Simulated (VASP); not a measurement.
# CdMo2O8 (a cell with a defect) in VASP: further runs

Runs on CdMo2O8 (a cell with a defect). Level: PBE. Tasks: single point.

All numbers are computed with VASP 6.6.1; they aren't measurements. Logs are shortened: lines on timing, memory, paths and dates and some standing lists are left out, and cuts for length are marked.

## (1) Starting point

The cell holds a defect, 11 atoms: a = 5.181 Å, b = 5.181 Å, c = 6.698 Å, α = 67.25°, β = 67.25°, γ = 90.00°.

## (2) Single point, PBE

Contents of INCAR:

```
  PREC = Accurate
  ENCUT = 520
  EDIFF = 1E-6
  ISMEAR = -1
  SIGMA = 0.1
  LREAL = F
  LASPH = T
  NELM = 100
  ALGO = Normal
  ISIF = 2
  LWAVE = F
  LCHARG = F
  GGA = PE
  NBANDS = 55
```

Contents of KPOINTS:

```
regular mesh
0
Gamma
  3 3 3
```

Contents of POSCAR:

```
CdMo2O8
1.0
    0.0000000000      5.1809030000      0.0000002300
    5.1809030000      0.0000000000      0.0000002300
    2.5904517500      2.5904517500     -5.6067997700
O Cd Mo
8 1 2
Direct
    0.1888297530      0.2737035675      0.8284772592
    0.1055298085      0.2171599626      0.2790784652
    0.9402219764      0.7982150714      0.8468191472
    0.6025180658      0.5109054646      0.3050098677
    0.5636651784      0.9611972303      0.6873987852
    0.6357170375      0.0259424480      0.2323964125
    0.8275754949      0.4596923286      0.6411702653
    0.1391506218      0.7413977590      0.2028967056
    0.3220457430      0.7093054543     -0.4028968138
   -0.0428987709     -0.0492385924      0.0395148726
    0.7911238325      0.2916186304      0.4662588921
```

Potentials or basis: VASP PAW PBE potentials, release 64 (O, Cd, Mo_sv).

Command:

```console
$ cat potpaw_PBE.64/O/POTCAR potpaw_PBE.64/Cd/POTCAR potpaw_PBE.64/Mo_sv/POTCAR > POTCAR
$ mpirun -np 1 vasp_std > vasp.out
```

OUTCAR:

```text
PREC = Accurate
   ENCUT = 520
   EDIFF = 1E-6
   ISMEAR = -1
   LREAL = F
   LASPH = T
   NELM = 100
   ISIF = 2
   GGA = PE

 ion  position               nearest neighbor table
   1  0.189  0.274  0.828-  10 1.76   9 2.11
   2  0.106  0.217  0.279-  11 1.78
   3  0.940  0.798  0.847-  10 1.78   9 2.23
   4  0.603  0.511  0.305-  11 1.81  10 2.46   9 2.52
   5  0.564  0.961  0.687-  11 1.79   9 2.20
   6  0.636  0.026  0.232-  10 1.82   9 2.26
   7  0.828  0.460  0.641-  11 1.77   9 2.73
   8  0.139  0.741  0.203-  10 1.77  11 2.48
   9  0.322  0.709  0.597-   1 2.11   5 2.20   3 2.23   6 2.26   4 2.52   7 2.73  11 3.34  11 3.48
                            10 3.53  10 3.64
  10  0.957  0.951  0.040-   1 1.76   8 1.77   3 1.78   6 1.82   4 2.46  11 3.33   9 3.53   9 3.64

  11  0.791  0.292  0.466-   7 1.77   2 1.78   5 1.79   4 1.81   8 2.48  10 3.33   9 3.34   9 3.48

  LATTYP: Found a body centered tetragonal cell.
 ALAT       =     5.1809030000
 C/A-ratio  =     2.1644103354

  Lattice vectors:

 A1 = (  -2.5904517500,   2.5904512500,   5.6068000000)
 A2 = (   2.5904512500,  -2.5904517500,   5.6068000000)
 A3 = (   2.5904517500,   2.5904517500,  -5.6067997700)

Analysis of symmetry for initial positions (statically):
=====================================================================
 Subroutine PRICEL returns:
 Original cell was already a primitive cell.

 Routine SETGRP: Setting up the symmetry group for a
 body centered tetragonal supercell.

 Subroutine GETGRP returns: Found  1 space group operations
 (whereof  1 operations were pure point group operations)
 out of a pool of 16 trial point group operations.

The static configuration has the point symmetry C_1 .

Analysis of symmetry for dynamics (positions and initial velocities):
=====================================================================
 Subroutine PRICEL returns:
 Original cell was already a primitive cell.

 Routine SETGRP: Setting up the symmetry group for a
 body centered tetragonal supercell.

 Subroutine GETGRP returns: Found  1 space group operations
 (whereof  1 operations were pure point group operations)
 out of a pool of 16 trial point group operations.

The dynamic configuration has the point symmetry C_1 .

 Subroutine INISYM returns: Found  1 space group operations
 (whereof  1 operations are pure point group operations),
 and found     1 'primitive' translations

----------------------------------------------------------------------------------------

                                     Primitive cell

  volume of cell :     150.4964

  direct lattice vectors                    reciprocal lattice vectors
     0.000000000  5.180903000  0.000000230    -0.000000004  0.193016542  0.089177436
     5.180903000  0.000000000  0.000000230     0.193016542 -0.000000004  0.089177436
     2.590451750  2.590451750 -5.606799770     0.000000008  0.000000008 -0.178354855

  length of vectors
     5.180903000  5.180903000  6.697543146     0.212621731  0.212621731  0.178354855

  position of ions in fractional coordinates (direct lattice)
     0.188829753  0.273703568  0.828477259
     0.105529809  0.217159963  0.279078465
     0.940221976  0.798215071  0.846819147
     0.602518066  0.510905465  0.305009868
     0.563665178  0.961197230  0.687398785
     0.635717038  0.025942448  0.232396413
     0.827575495  0.459692329  0.641170265
     0.139150622  0.741397759  0.202896706
     0.322045743  0.709305454  0.597103186
     0.957101229  0.950761408  0.039514873
     0.791123832  0.291618630  0.466258892

  ion indices of the primitive-cell ions
   primitive index   ion index
                 1           1
                 2           2
                 3           3
                 4           4
                 5           5
                 6           6
                 7           7
                 8           8
                 9           9
                10          10
                11          11

----------------------------------------------------------------------------------------

 KPOINTS: regular mesh

Automatic generation of k-mesh.
 Grid dimensions read from file:
 generate k-points for:    3    3    3

 Generating k-lattice:

  Cartesian coordinates                     Fractional coordinates (reciprocal lattice)
    -0.000000001  0.064338847  0.029725812     0.333333333  0.000000000  0.000000000
     0.064338847 -0.000000001  0.029725812     0.000000000  0.333333333  0.000000000
     0.000000003  0.000000003 -0.059451618     0.000000000  0.000000000  0.333333333

  Length of vectors
     0.070873910  0.070873910  0.059451618

  Shift w.r.t. Gamma in fractional coordinates (k-lattice)
     0.000000000  0.000000000  0.000000000

 Subroutine IBZKPT returns following result:
 ===========================================

 Found     14 irreducible k-points:

 Following reciprocal coordinates:
            Coordinates               Weight
  0.000000  0.000000  0.000000      1.000000
  0.333333  0.000000  0.000000      2.000000
 -0.000000 -0.333333 -0.333333      2.000000
 -0.333333 -0.000000 -0.333333      2.000000
  0.000000  0.333333  0.000000      2.000000
  0.333333  0.333333  0.000000      2.000000
  0.333333 -0.333333 -0.333333      2.000000
 -0.333333 -0.333333  0.333333      2.000000
 -0.333333  0.333333 -0.333333      2.000000
 -0.333333  0.333333  0.000000      2.000000
  0.333333  0.333333  0.333333      2.000000
  0.000000  0.000000  0.333333      2.000000
 -0.333333  0.000000  0.333333      2.000000
 -0.000000  0.333333 -0.333333      2.000000
   k-points           NKPTS =     14   k-points in BZ     NKDIM =     14   number of bands    NBANDS=     55
   number of dos      NEDOS =    301   number of ions     NIONS =     11
   total plane-waves  NPLWV =  80000
   dimension x,y,z NGX =    40 NGY =   40 NGZ =   50
   dimension x,y,z NGXF=    80 NGYF=   80 NGZF=  100
   ions per type =               8   1   2
   NGX,Y,Z   is equivalent  to a cutoff of  12.84, 12.84, 12.41 a.u.
   NGXF,Y,Z  is equivalent  to a cutoff of  25.67, 25.67, 24.82 a.u.
 SYSTEM =  unknown system
   PREC   = accura    normal or accurate (medium, high low for compatibility)
   ISTART =      0    job   : 0-new  1-cont  2-samecut
   ICHARG =      2    charge: 1-file 2-atom 10-const
   ISPIN  =      1    spin polarized calculation?
   LNONCOLLINEAR =      F non collinear calculations
   LSORBIT =      F    spin-orbit coupling
   LASPH  =      T    aspherical Exc in radial PAW
   ENCUT  =  520.0 eV  38.22 Ry    6.18 a.u.   9.63  9.63 12.45*2*pi/ulx,y,z
   NELM   =    100;   NELMIN=  2; NELMDL= -5     # of ELM steps
   EDIFF  = 0.1E-05   stopping-criterion for ELM
   LREAL  =      F    real-space projection
   EDIFFG = 0.1E-04   stopping-criterion for IOM
   NSW    =      0    number of steps for IOM
   IBRION =     -1    ionic relax: 0-MD 1-quasi-New 2-CG
   NFREE  =      0    steps in history (QN), initial steepest desc. (CG)
   ISIF   =      2    stress and relaxation
   ISYM   =      2    0-nonsym 1-usesym 2-fastsym
   POTIM  = 0.5000    time-step for ionic-motion
   TEBEG  =    0.0;   TEEND  =   0.0 temperature during run
   PSTRESS=    0.0 pullay stress
   NELECT =      88.0000    total number of electrons
   NUPDOWN=      -1.0000    fix difference up-down
   EMIN   =  10.00;   EMAX   =-10.00  energy-range for DOS
   EFERMI =   0.00;   METHOD = LEGACY
   ISMEAR =    -1;   SIGMA  =   0.10  broadening in eV -4-tet -1-fermi 0-gaus
   EFERMI_NEDOS =   21; number of points for ismear=-14 and -15
   IALGO  =     38    algorithm
   IMIX   =      4    mixing-type and parameters
     AMIX     =   0.40;   BMIX     =  1.00
     AMIX_MAG =   1.60;   BMIX_MAG =  1.00
  volume/ion in A,a.u.               =      13.68        92.33
  Fermi-wavevector in a.u.,A,eV,Ry     =   1.368969  2.586977 25.498367  1.874077
  Thomas-Fermi vector in A             =   2.494886
   LORBIT       =      0    0 simple, 1 ext, 2 COOP (PROOUT), +10 PAW based schemes
   GGA     = PE    functional components
   LHFCALC =     F    Hartree Fock is set to
   AEXX    =    0.0000 exact exchange contribution
   IVDW    =     0    specifies the selected vdW correction
   LEPSILON=     F    determine dielectric tensor
   LRPA    =     F    only Hartree local field effects (RPA)
 non-spin polarized calculation
  energy-cutoff  :      520.00
  volume of cell :      150.50
 maximum number of plane-waves:      4063
 NGX is ok and might be reduce to    40
   NGX = 19   NGY = 19   NGZ = 25

 number of electron      88.0000009 magnetization

 Free energy of the ion-electron system (eV)
  ---------------------------------------------------
  ext. energy  EPLUGINS =         0.00000000
  ---------------------------------------------------
  free energy    TOTEN  =       -76.61227137 eV

  energy without entropy =      -76.29254132  energy(sigma->0) =      -76.45240635

 E-fermi :   0.9717     XC(G=0):  -9.9944

 val. band max:        0.9708716134   @ k =   0.3333   0.0000   0.0000
 cond. band min:       0.9788058477   @ k =  -0.0000   0.3333  -0.3333
 fundamental gap:      0.0079342344
 Fermi energy:         0.9716796855

 k-point     1 :       0.0000    0.0000    0.0000
  band No.  band energies     occupation
      1     -59.9528      2.00000
      2     -59.7664      2.00000
      3     -34.3377      2.00000
      4     -34.2388      2.00000
      5     -34.2275      2.00000
      6     -34.1247      2.00000
[... 47 lines left out ...]
     54       7.4499      0.00000
     55       7.5843      0.00000

 k-point     2 :       0.3333    0.0000    0.0000
  band No.  band energies     occupation
      1     -59.9528      2.00000
      2     -59.7664      2.00000
      3     -34.3372      2.00000
      4     -34.2390      2.00000
      5     -34.2281      2.00000
      6     -34.1247      2.00000
[... 47 lines left out ...]
     54       7.3889      0.00000
     55       7.8912      0.00000

 k-point     3 :      -0.0000   -0.3333   -0.3333
  band No.  band energies     occupation
      1     -59.9528      2.00000
      2     -59.7664      2.00000
      3     -34.3382      2.00000
      4     -34.2395      2.00000
      5     -34.2276      2.00000
      6     -34.1243      2.00000
[... 572 lines left out ...]
 k-point    13 :      -0.3333    0.0000    0.3333
  band No.  band energies     occupation
      1     -59.9528      2.00000
      2     -59.7664      2.00000
      3     -34.3361      2.00000
      4     -34.2393      2.00000
      5     -34.2281      2.00000
      6     -34.1247      2.00000
[... 47 lines left out ...]
     54       7.4093      0.00000
     55       7.8639      0.00000

 k-point    14 :      -0.0000    0.3333   -0.3333
  band No.  band energies     occupation
      1     -59.9528      2.00000
      2     -59.7664      2.00000
      3     -34.3368      2.00000
      4     -34.2400      2.00000
      5     -34.2279      2.00000
      6     -34.1240      2.00000
[... 47 lines left out ...]
     54       7.2959      0.00000
     55       7.8290      0.00000

------------------------ aborting loop because EDIFF is reached ----------------------------------------

  FORCE on cell =-STRESS in cart. coord.  units (eV):
  Direction    XX          YY          ZZ          XY          YZ          ZX
  --------------------------------------------------------------------------------------
  -------------------------------------------------------------------------------------
  Total        7.2157260      4.9637836      5.0361262     -0.3110782     -0.4006034      1.5078120
  in kB       76.8182889     52.8442129     53.6143692     -3.3117245     -4.2648056     16.0520978
  external PRESSURE =      61.0922903 kB  Pullay stress =       0.0000000 kB

 VOLUME and BASIS-vectors are now :
 -----------------------------------------------------------------------------
  energy-cutoff  :      520.00
  volume of cell :      150.50
      direct lattice vectors                 reciprocal lattice vectors
     0.000000000  5.180903000  0.000000230    -0.000000004  0.193016542  0.089177436
     5.180903000  0.000000000  0.000000230     0.193016542 -0.000000004  0.089177436
     2.590451750  2.590451750 -5.606799770     0.000000008  0.000000008 -0.178354855

 POSITION                                       TOTAL-FORCE (eV/Angst)
 -----------------------------------------------------------------------------------
      3.56416      3.12444     -4.64511         0.057957      0.300505     -0.233670
      1.84802      1.26968     -1.56474        -0.126661      0.126820     -0.151035
      6.32912      7.06484     -4.74794         0.105447     -0.113115      0.025197
      3.43706      3.91170     -1.71013         0.091699     -0.014212     -0.063067
      6.76054      4.70097     -3.85411        -0.146551     -0.101432     -0.066575
      0.73642      3.89560     -1.30300         0.119592     -0.015816      0.014936
      4.04254      5.94851     -3.59491        -0.059327      0.240221     -0.114206
      4.36670      1.24652     -1.13760        -0.083861      0.118504     -0.103748
      5.22161      3.21525     -3.34784         0.040233     -0.617898      0.833955
      5.02816      5.06101     -0.22155         0.063919      0.077370      0.002880
      2.71867      5.30656     -2.61422        -0.062447     -0.000946     -0.144668
 -----------------------------------------------------------------------------------
    total drift:                                0.000872     -0.001362     -0.000429

  FREE ENERGIE OF THE ION-ELECTRON SYSTEM (eV)
  ---------------------------------------------------
  free  energy   TOTEN  =       -76.6122713670 eV

  energy  without entropy=      -76.2925413248  energy(sigma->0) =      -76.45240635
```

Run time: 1.9 min. Hardware: 1 thread of Intel Xeon Platinum 8488C (Sapphire Rapids), shared host; peak memory 0.32 GiB.

Results:

```yaml
Free_energy: -76.6123 eV
Pressure: 6.1 GPa
Largest_force: 1.039 eV/Å
Band_gap_on_the_k_mesh: none (metal or under the smearing width)
```

Forces in eV/Å, atoms in the order of the input:
```
O    0.058  0.301 -0.234
O   -0.127  0.127 -0.151
O    0.105 -0.113  0.025
O    0.092 -0.014 -0.063
O   -0.147 -0.101 -0.067
O    0.120 -0.016  0.015
O   -0.059  0.240 -0.114
O   -0.084  0.119 -0.104
Cd   0.040 -0.618  0.834
Mo   0.064  0.077  0.003
Mo  -0.062 -0.001 -0.145
```

Caveat: the k mesh is coarse (spacing up to 0.45 Å⁻¹), so the values aren't converged.

[end of part 1 of 2]
